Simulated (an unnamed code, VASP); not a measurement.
# CuSiO3: VASP beside the unnamed code, part 2 of 2

Wanted: the spread between two codes on one cell, functional and k mesh.

VASP 6.6.1 and the unnamed code.

So far. Step 2 (VASP: single point, PBE, DFT+U): The run ends at a pressure of -1.07 GPa, with forces up to 0.16 eV/Å.

### 3. The unnamed code: single point, PBE, DFT+U

Level of this step: the unnamed code beside VASP: Kohn-Sham DFT, plane waves, PBE, DFT+U (unnamed code).

The unnamed code runs on its default PAW (the set named soft_2) files.

The same cell, functional, mesh and smearing now go to the unnamed code, which takes its cutoff from its data sets.

input.yaml reads:

```yaml
crystal:
  lattice:
    - [8.958139, 0.0, 0.0]
    - [0.0, 2.860253, 0.0]
    - [0.0, 0.0, 4.918236]
  atoms:
    - { symbol: Si, position: [0.75, 0.5, 0.877859] }
    - { symbol: Si, position: [0.25, 0.5, 0.122141] }
    - { symbol: Cu, position: [0.5, 0.0, 0.5], spin: 1.0 }
    - { symbol: Cu, position: [0.0, 0.0, 0.5], spin: 1.0 }
    - { symbol: O, position: [0.597254, 0.5, 0.695657] }
    - { symbol: O, position: [0.402746, 0.5, 0.304343] }
    - { symbol: O, position: [0.902746, 0.5, 0.695657] }
    - { symbol: O, position: [0.097254, 0.5, 0.304343] }
    - { symbol: O, position: [0.25, 0.0, 0.945232] }
    - { symbol: O, position: [0.75, 0.0, 0.054768] }
hamiltonian:
  xc: pbe
  pseudopotentials: { kind: paw }
  hubbard: { sites: [{ species: Cu, l: d, u_eff: 6.0 }] }
magnetization:
  spin_polarized: true
kpoints:
  mp_grid: { grid: [4, 10, 6] }
scf:
  occupations: { method: fermi_dirac, width: 0.02 }
  n_extra_bands: 9
output:
  forces: true
  stress: true
  eigenvalues: true
  write_density: true
  write_potential: true
  elf: true
  volumetric_format: npy
```

Command:

```sh
$ dft run input.yaml --threads 8 --pin off --max-ram 18432MiB --backend cpu --events-out ev --progress --plain --runs-dir out
```

Numbers of over 12 decimals in the logs are rounded to 6 here.

The program printed:

```text
Warning: the band count 50 (scf.n_extra_bands) hosts the net moment |M| = 2.0000 μB (N_el = 82) but caps the reachable moment at 2·n_bands − N_el = 18.0000 μB, below the 52 bands that the automatic rule leaves for it — a moment growing past the seed, or the majority channel's smearing tail, pins there with fewer empty majority states than that count leaves; raise or omit scf.n_extra_bands unless the cap is intended
Si: projections on atomic orbitals take those of the free atom [Ne] 3s2 3p2, of charge +0.00 (hamiltonian.pseudopotentials.projection_atoms); the dataset's partial waves leave at most 6.1e-8 of an orbital's norm unspanned inside its sphere
Cu: projections on atomic orbitals take those of the free atom [Ne] 3s2 3p6 3d10 4s1, of charge +0.00 (hamiltonian.pseudopotentials.projection_atoms); the dataset's partial waves leave at most 2.0e-6 of an orbital's norm unspanned inside its sphere
O: projections on atomic orbitals take those of the free atom [He] 2s2 2p4, of charge +0.00 (hamiltonian.pseudopotentials.projection_atoms); the dataset's partial waves leave at most 1.9e-8 of an orbital's norm unspanned inside its sphere
scf.n_extra_bands = 9 over 41 filled bands (N_el = 82.0): the run solves 50 bands
Engine: dft, aarch64-unknown-linux-gnu
Pseudopotentials: kind: paw
Pseudopotential: Si, paw, valence charge 4, recommended cutoff 420 eV (normal), Si.paw
Pseudopotential: Cu, paw, valence charge 19, recommended cutoff 420 eV (normal), Cu.paw
Pseudopotential: O, paw, valence charge 6, recommended cutoff 420 eV (normal), O.paw
Functional definition: PBE
  parameter kappa = 0.804
  parameter beta = 0.066725
  exchange = pbe_x(kappa = kappa, mu = beta*pi^2/3)
  correlation = pbe_c(beta = beta)
Crystal: 10 atoms, lattice volume = 126.018 Å³
Basis set: ecut = 420 eV, 2493 PW (Γ), exchange–correlation on 120×40×72 points (8 copies of the dense FFT grid, shifted against one another)
Bands: 50, of which v1, the nominal top of the filled ones, is band 41 counted from 1 (40 counted from 0)
Symmetry: 8 space group operations
Space group: Pmma (ITA 51), of the structure as read, at distance tolerance 5.0e-5 Å
Magnetic group: BNS 51.289 (UNI 387), of the structure as read, at distance tolerance 5.0e-5 Å
k-points: 72 of 240
Non-local potential: Si, projectors of the file, l = 0: 2, l = 1: 2, l = 2: 2
Non-local potential: Cu, projectors of the file, l = 0: 3, l = 1: 2, l = 2: 3, l = 3: 1
Non-local potential: O, projectors of the file, l = 0: 2, l = 1: 2, l = 2: 1
PAW form: soft (Blöchl's): semilocal exchange-correlation on the pseudo side does not see the compensation charge
PAW one-centre angular grid: Si, 110 points (default); XC on 64 Gauss nodes
PAW one-centre angular grid: Cu, 590 points (default); XC on 64 Gauss nodes
PAW one-centre angular grid: O, 110 points (default); XC on 64 Gauss nodes
Initial density: superposition of atomic densities (chi_scale 0.1, normalization cell, long waves kept (reshape's long-wave potential 0.19 eV rms))
Starting moments: Σ|m| = 2 μB on 2 of 10 sites
Initial wavefunctions: pseudopotential atomic-orbital guess
Functional: x = pbe(κ = 0.804, μ = 0.219515), c = pbe(β = 0.066725)
SCF iter   1: F=—  HF=-17930.750088 eV  |F-HF|=—  |Δ(HF+E_count)|=         —  Δρ=1.15e-1 (↑3.37e-2 ↓1.15e-1)  dr2=1.96e1  dr2_m=3.65e0  M=0.409 μB ∫|m|=0.450 μB  β_m=0.30  ethr=3.10e-3  ⟨swp⟩=6.7  Hψ=29404  notcnv=0
preconditioner: auto → Kerker (q_TF=auto, 2.540 Å⁻¹)  [metal: Δε(μ)=0.018 eV  Ē_g=14.602 eV  σ=0.020 eV  W_gap=0.22  n_scr=26 (ndim 8)  ℏωp=26.9 eV  f_vac=0.064  D(μ)=4.65/eV (n_scr^D=32)]
spin=Collinear: Kerker preconditioning applied to the charge; magnetization (m = ρ↑ − ρ↓) channel mixes plain (no charge-response kernel on spin).
SCF iter   2: F=—  HF=-17927.674077 eV  |F-HF|=—  |Δ(HF+E_count)|=    3.08e0  Δρ=4.93e-2 (↑3.47e-2 ↓4.93e-2)  dr2=5.24e0  dr2_m=1.18e0  M=0.717 μB ∫|m|=0.766 μB  β_m=0.30  ethr=3.10e-3  ⟨swp⟩=3.0  Hψ=15846  notcnv=0  defer=369
SCF iter   3: F=—  HF=-17926.947143 eV  |F-HF|=—  |Δ(HF+E_count)|=   7.27e-1  Δρ=2.43e-2 (↑2.27e-2 ↓2.43e-2)  dr2=1.86e0  dr2_m=3.15e-1  M=1.101 μB ∫|m|=1.149 μB  β_m=0.30  ethr=3.10e-3  ⟨swp⟩=3.2  Hψ=13575  notcnv=0  defer=378
SCF iter   4: F=—  HF=-17926.971631 eV  |F-HF|=—  |Δ(HF+E_count)|=   2.45e-2  Δρ=2.14e-2 (↑1.35e-2 ↓2.14e-2)  dr2=5.31e-1  dr2_m=1.75e-1  M=1.763 μB ∫|m|=1.820 μB  β_m=1.00  ethr=2.27e-3  ⟨swp⟩=3.0  Hψ=12235  notcnv=0  defer=378
SCF iter   5: F=—  HF=-17927.395962 eV  |F-HF|=—  |Δ(HF+E_count)|=   4.24e-1  Δρ=1.26e-2 (↑6.78e-3 ↓1.26e-2)  dr2=1.59e-1  dr2_m=7.37e-2  M=2.000 μB ∫|m|=2.108 μB  β_m=1.00  ethr=6.47e-4  ⟨swp⟩=3.0  Hψ=14544  notcnv=0  defer=386
SCF iter   6: F=—  HF=-17927.625932 eV  |F-HF|=—  |Δ(HF+E_count)|=   2.30e-1  Δρ=8.43e-3 (↑3.40e-3 ↓8.43e-3)  dr2=1.57e-1  dr2_m=1.05e-2  M=2.000 μB ∫|m|=2.129 μB  β_m=1.00  ethr=1.94e-4  ⟨swp⟩=2.6  Hψ=10469  notcnv=0  defer=386
SCF iter   7: F=—  HF=-17927.792551 eV  |F-HF|=—  |Δ(HF+E_count)|=   1.67e-1  Δρ=3.77e-3 (↑3.24e-3 ↓3.77e-3)  dr2=2.50e-2  dr2_m=2.03e-4  M=2.000 μB ∫|m|=2.128 μB  β_m=0.30  ethr=1.92e-4  ⟨swp⟩=2.9  Hψ=12382  notcnv=0  defer=405
Mixer restart at iter 7: flushing history
spin-set hold released at iteration 7 (site moments contracting): the magnetisation degrees of freedom join the quasi-Newton model from the next iteration; the mixer history was flushed
SCF iter   8: F=—  HF=-17927.921709 eV  |F-HF|=—  |Δ(HF+E_count)|=   1.29e-1  Δρ=2.82e-3 (↑2.13e-3 ↓2.82e-3)  dr2=1.68e-2  dr2_m=4.09e-3  M=2.000 μB ∫|m|=2.132 μB  β_m=0.65  ethr=3.05e-5  ⟨swp⟩=2.2  Hψ=11033  notcnv=0  defer=421
SCF iter   9: F=—  HF=-17928.085175 eV  |F-HF|=—  |Δ(HF+E_count)|=   1.63e-1  Δρ=4.37e-3 (↑2.61e-3 ↓4.37e-3)  dr2=2.21e-2  dr2_m=1.14e-2  M=2.000 μB ∫|m|=2.135 μB  β_m=0.82  ethr=2.05e-5  ⟨swp⟩=2.3  Hψ=13746  notcnv=0  defer=421
SCF iter  10: F=—  HF=-17928.156547 eV  |F-HF|=—  |Δ(HF+E_count)|=   7.14e-2  Δρ=6.71e-3 (↑2.52e-3 ↓6.71e-3)  dr2=8.15e-2  dr2_m=5.84e-3  M=2.000 μB ∫|m|=2.135 μB  β_m=0.76  ethr=2.05e-5  ⟨swp⟩=2.8  Hψ=15103  notcnv=0  defer=455
SCF iter  11: F=—  HF=-17928.135967 eV  |F-HF|=—  |Δ(HF+E_count)|=   2.06e-2  Δρ=1.14e-3 (↑4.62e-4 ↓1.14e-3)  dr2=5.06e-3  dr2_m=1.83e-4  M=2.000 μB ∫|m|=2.129 μB  β_m=0.81  ethr=2.05e-5  ⟨swp⟩=2.9  Hψ=14283  notcnv=0  defer=451
SCF iter  12: F=—  HF=-17928.135013 eV  |F-HF|=—  |Δ(HF+E_count)|=   9.54e-4  Δρ=4.84e-4 (↑2.73e-4 ↓4.84e-4)  dr2=6.21e-4  dr2_m=4.34e-5  M=2.000 μB ∫|m|=2.127 μB  β_m=0.90  ethr=6.17e-6  ⟨swp⟩=2.1  Hψ=11980  notcnv=0  defer=445
SCF iter  13: F=—  HF=-17928.135068 eV  |F-HF|=—  |Δ(HF+E_count)|=   5.44e-5  Δρ=2.28e-4 (↑1.26e-4 ↓2.28e-4)  dr2=1.06e-4  dr2_m=1.01e-5  M=2.000 μB ∫|m|=2.127 μB  β_m=0.95  ethr=7.57e-7  ⟨swp⟩=2.0  Hψ=11017  notcnv=0  defer=445
SCF iter  14: F=—  HF=-17928.135074 eV  |F-HF|=—  |Δ(HF+E_count)|=   6.50e-6  Δρ=8.50e-5 (↑3.75e-5 ↓8.50e-5)  dr2=2.04e-5  dr2_m=1.27e-6  M=2.000 μB ∫|m|=2.127 μB  β_m=0.98  ethr=1.29e-7  ⟨swp⟩=2.0  Hψ=11445  notcnv=0  defer=445
SCF iter  15: F=—  HF=-17928.135081 eV  |F-HF|=—  |Δ(HF+E_count)|=   6.78e-6  Δρ=4.37e-5 (↑3.29e-5 ↓4.37e-5)  dr2=5.61e-6  dr2_m=1.73e-7  M=2.000 μB ∫|m|=2.127 μB  β_m=0.89  ethr=2.49e-8  ⟨swp⟩=2.0  Hψ=10718  notcnv=0  defer=445
SCF iter  16: F=—  HF=-17928.135081 eV  |F-HF|=—  |Δ(HF+E_count)|=   2.95e-7  Δρ=1.00e-5 (↑6.75e-6 ↓1.00e-5)  dr2=3.54e-7  dr2_m=2.32e-8  M=2.000 μB ∫|m|=2.127 μB  β_m=0.93  ethr=6.84e-9  ⟨swp⟩=2.0  Hψ=11317  notcnv=0  defer=445
SCF iter  17: F=—  HF=-17928.135081 eV  |F-HF|=—  |Δ(HF+E_count)|=   2.16e-7  Δρ=5.88e-6 (↑3.21e-6 ↓5.88e-6)  dr2=1.60e-7  dr2_m=4.08e-9  M=2.000 μB ∫|m|=2.127 μB  β_m=0.97  ethr=4.32e-10  ⟨swp⟩=2.0  Hψ=10117  notcnv=0  defer=445
SCF iter  18: F=-17928.135081 eV  HF=-17928.135081 eV  |F-HF|=3.73e-9  |Δ(HF+E_count)|=   5.51e-8  Δρ=3.71e-6 (↑1.07e-6 ↓3.71e-6)  dr2=3.14e-8  dr2_m=2.95e-9  M=2.000 μB ∫|m|=2.127 μB  ethr=1.22e-10  ⟨swp⟩=16.1  Hψ=48327  notcnv=0
SCF 1 converged in 18 iterations: F = -17928.135081 eV  dr2 = 3.14e-8
  greatest PAW one-centre occupation: 1.000 electrons in one spin orbital (limit 2), on the Cu atom at site 3 (counted from 0), in its partial waves of l = 0
SCF converged after 18 iterations
Magnetization: 2.0000 μB (42.0000 up, 40.0000 down)
Absolute magnetization: 2.0959 μB (∫|ρ↑−ρ↓|, with the PAW one-centre terms)
Spin contamination: 0.0017 ħ² per cell (⟨S²⟩ above its minimum at these occupations)
Per-site moments (μB) at R_I (Å): [(0.00454511, 0.674701), (0.00454511, 0.674701), (0.705082, 0.796699), (0.705082, 0.796699), (0.108464, 0.674701), (0.108464, 0.674701), (0.108464, 0.674701), (0.108464, 0.674701), (0.016132, 0.690528), (0.016132, 0.690528)]
Free energy (F): -17928.135081 eV
Harris-Foulkes:  -17928.135081 eV  (|F-HF|=3.73e-9)
Internal energy: -17928.135081 eV  (E = F + TS)
E sigma→0 (E₀):  -17928.135081 eV
Fermi energy:    6.276340 eV
--- Per-component energies (eV) ---
  E_band       = -1279.456124
  E_kinetic    = 1741.126333
  E_local      = -14901.126829  (includes V_loc(G=0)·N_el)
  E_nonlocal   = 1111.527053
  E_hartree    = 6409.627541
  E_xc         = -731.101146
  E_vxc        = -888.096736  (∫ρ·V_xc dr)
  E_hubbard    = 1.633570  (on-site DFT+U / exact-exchange correction)
  E_vhub       = -52.407925  (the Hubbard potential's part of the band-sum identity)
  E_paw        = -5294.861347  (= ΣΔE_a)
  E_vpaw       = -1109.759891  (= ΣTr[D̂ρ^β])
  E_aug_tail   = 0.015842  (compensation charges beyond the density's cutoff)
  E_ewald      = -6264.976098
  E_smearing   = -0.000000  (= −TS)
  E_closure    = 0.000000  (closes the sum)
  Σ components = -17928.135081   (vs F -17928.135081, Δ=0.00e0)
--- Forces (eV/Å), atoms counted from 1 ---
  atom   1  Si     0.00000000     0.00000000    -0.12880135
  atom   2  Si     0.00000000     0.00000000     0.12880135
  atom   3  Cu     0.00000000     0.00000000     0.00000000
  atom   4  Cu     0.00000000     0.00000000     0.00000000
  atom   5  O      0.19074870     0.00000000     0.11940818
  atom   6  O     -0.19074870     0.00000000    -0.11940818
  atom   7  O     -0.19074870     0.00000000     0.11940818
  atom   8  O      0.19074870    -0.00000000    -0.11940818
  atom   9  O      0.00000000     0.00000000    -0.03926469
  atom  10  O      0.00000000     0.00000000     0.03926469
  max |Σ_I F_I| component: 5.42e-20 eV/Å
--- Stress (GPa, compression-positive) ---
        0.088784       0.000000       0.000000
        0.000000       1.155560       0.000000
        0.000000       0.000000       0.692950
  P = ⅓ Tr σ = 0.6458 GPa (6.458 kbar)
--- Band table (eV; the first three rows and the last of 144) ---
  k-point 0 ↑: bands = [... 37 lower, 3.4994, 3.5300, 4.5864, 5.1755, 5.4128, 8.8559, 10.5389, 11.9131, ... 5 higher]
  k-point 1 ↑: bands = [... 37 lower, 3.5061, 3.7022, 4.6273, 5.1716, 5.4079, 9.1736, 10.6825, 11.9514, ... 5 higher]
  k-point 2 ↑: bands = [... 37 lower, 3.5197, 3.9480, 4.7209, 5.1640, 5.3976, 9.9864, 11.0285, 11.8691, ... 5 higher]
  k-point 71 ↓: bands = [... 37 lower, 3.5854, 4.4994, 4.4994, 7.3066, 7.3066, 12.9137, 12.9137, 13.1785, ... 5 higher]
Occupation matrices written to <dir>
```

Elapsed: 37 s, on 8 threads of Arm Neoverse N1, shared host; peak memory 1.2 GiB; 4.3 min of CPU time.

The run ends at a pressure of 0.65 GPa, with forces up to 0.23 eV/Å.

### 4. Differences

Known differences besides the PAW data sets themselves: U acts on the PAW sphere in VASP and on atomic orbitals in the unnamed code, so only states and trends compare; the data sets hold 82 valence electrons in the unnamed code (default PAW (the set named soft_2) files) and 66 in VASP; the cutoff is 420 eV in the unnamed code and 480 eV in VASP (PREC = Normal); site moments are counted in spheres of each program's own size. Total energies have different zeros and are not compared.

Both answers:

| quantity | unnamed code | VASP | difference |
| --- | --- | --- | --- |
| pressure (GPa) | 0.65 | -1.07 | +1.72 |
| gap on the k mesh (eV) | 1.739 | 2.293 | -0.554 |
| total moment (μB) | 2.00 | 2.00 | 0.00 |
| moment on Cu4 (μB) | 0.70 | 0.75 | -0.05 |
| moment on Cu3 (μB) | 0.70 | 0.75 | -0.05 |
| moment on O6 (μB) | 0.11 | 0.10 | +0.01 |
| moment on O5 (μB) | 0.11 | 0.10 | +0.01 |
| moment on O7 (μB) | 0.11 | 0.10 | +0.01 |
| moment on O8 (μB) | 0.11 | 0.10 | +0.01 |

Forces (eV/Å; atoms numbered as in POSCAR):

```csv
atom,"unnamed code x, y, z","VASP x, y, z"
Si1,"0.000, 0.000, -0.129","0.000, 0.000, -0.137"
Si2,"0.000, 0.000, 0.129","0.000, 0.000, 0.137"
Cu3,"0.000, 0.000, 0.000","0.000, 0.000, 0.000"
Cu4,"0.000, 0.000, 0.000","0.000, 0.000, 0.000"
O5,"0.191, 0.000, 0.119","-0.032, 0.000, -0.155"
O6,"-0.191, 0.000, -0.119","0.032, 0.000, 0.155"
O7,"-0.191, 0.000, 0.119","0.032, 0.000, -0.155"
O8,"0.191, 0.000, -0.119","-0.032, 0.000, 0.155"
O9,"0.000, 0.000, -0.039","0.000, 0.000, -0.139"
O10,"0.000, 0.000, 0.039","0.000, 0.000, 0.139"
```

The forces differ by 132 meV/Å r.m.s., which is 171.5 % of the r.m.s. force of 0.08 eV/Å (both taken over all components). The unnamed code's pressure holds a Pulay correction of 0.60 GPa; VASP's holds none.

### 5. What came out

```json
{"difference in moment on Cu4 (single point, PBE, DFT+U)": "-0.045 μB"}
```

What this shows: The difference in moment on Cu4 is -0.045 μB (single point, PBE, DFT+U). How closely two codes agree says nothing of how well the functional describes the real material.

[Lines on the potential files, build, host, timing and source positions are cut from VASP's logs without a mark.]

[Logs are printed without paths, hosts, clocks, repeated set-up lines and the standing remarks that a program may print on its own settings, such as how far it seeks lower states.]

[Hosts, paths, dates, database ids (printed as entryN), source tags and the programs' standing remarks are cut or masked in the printed files.]
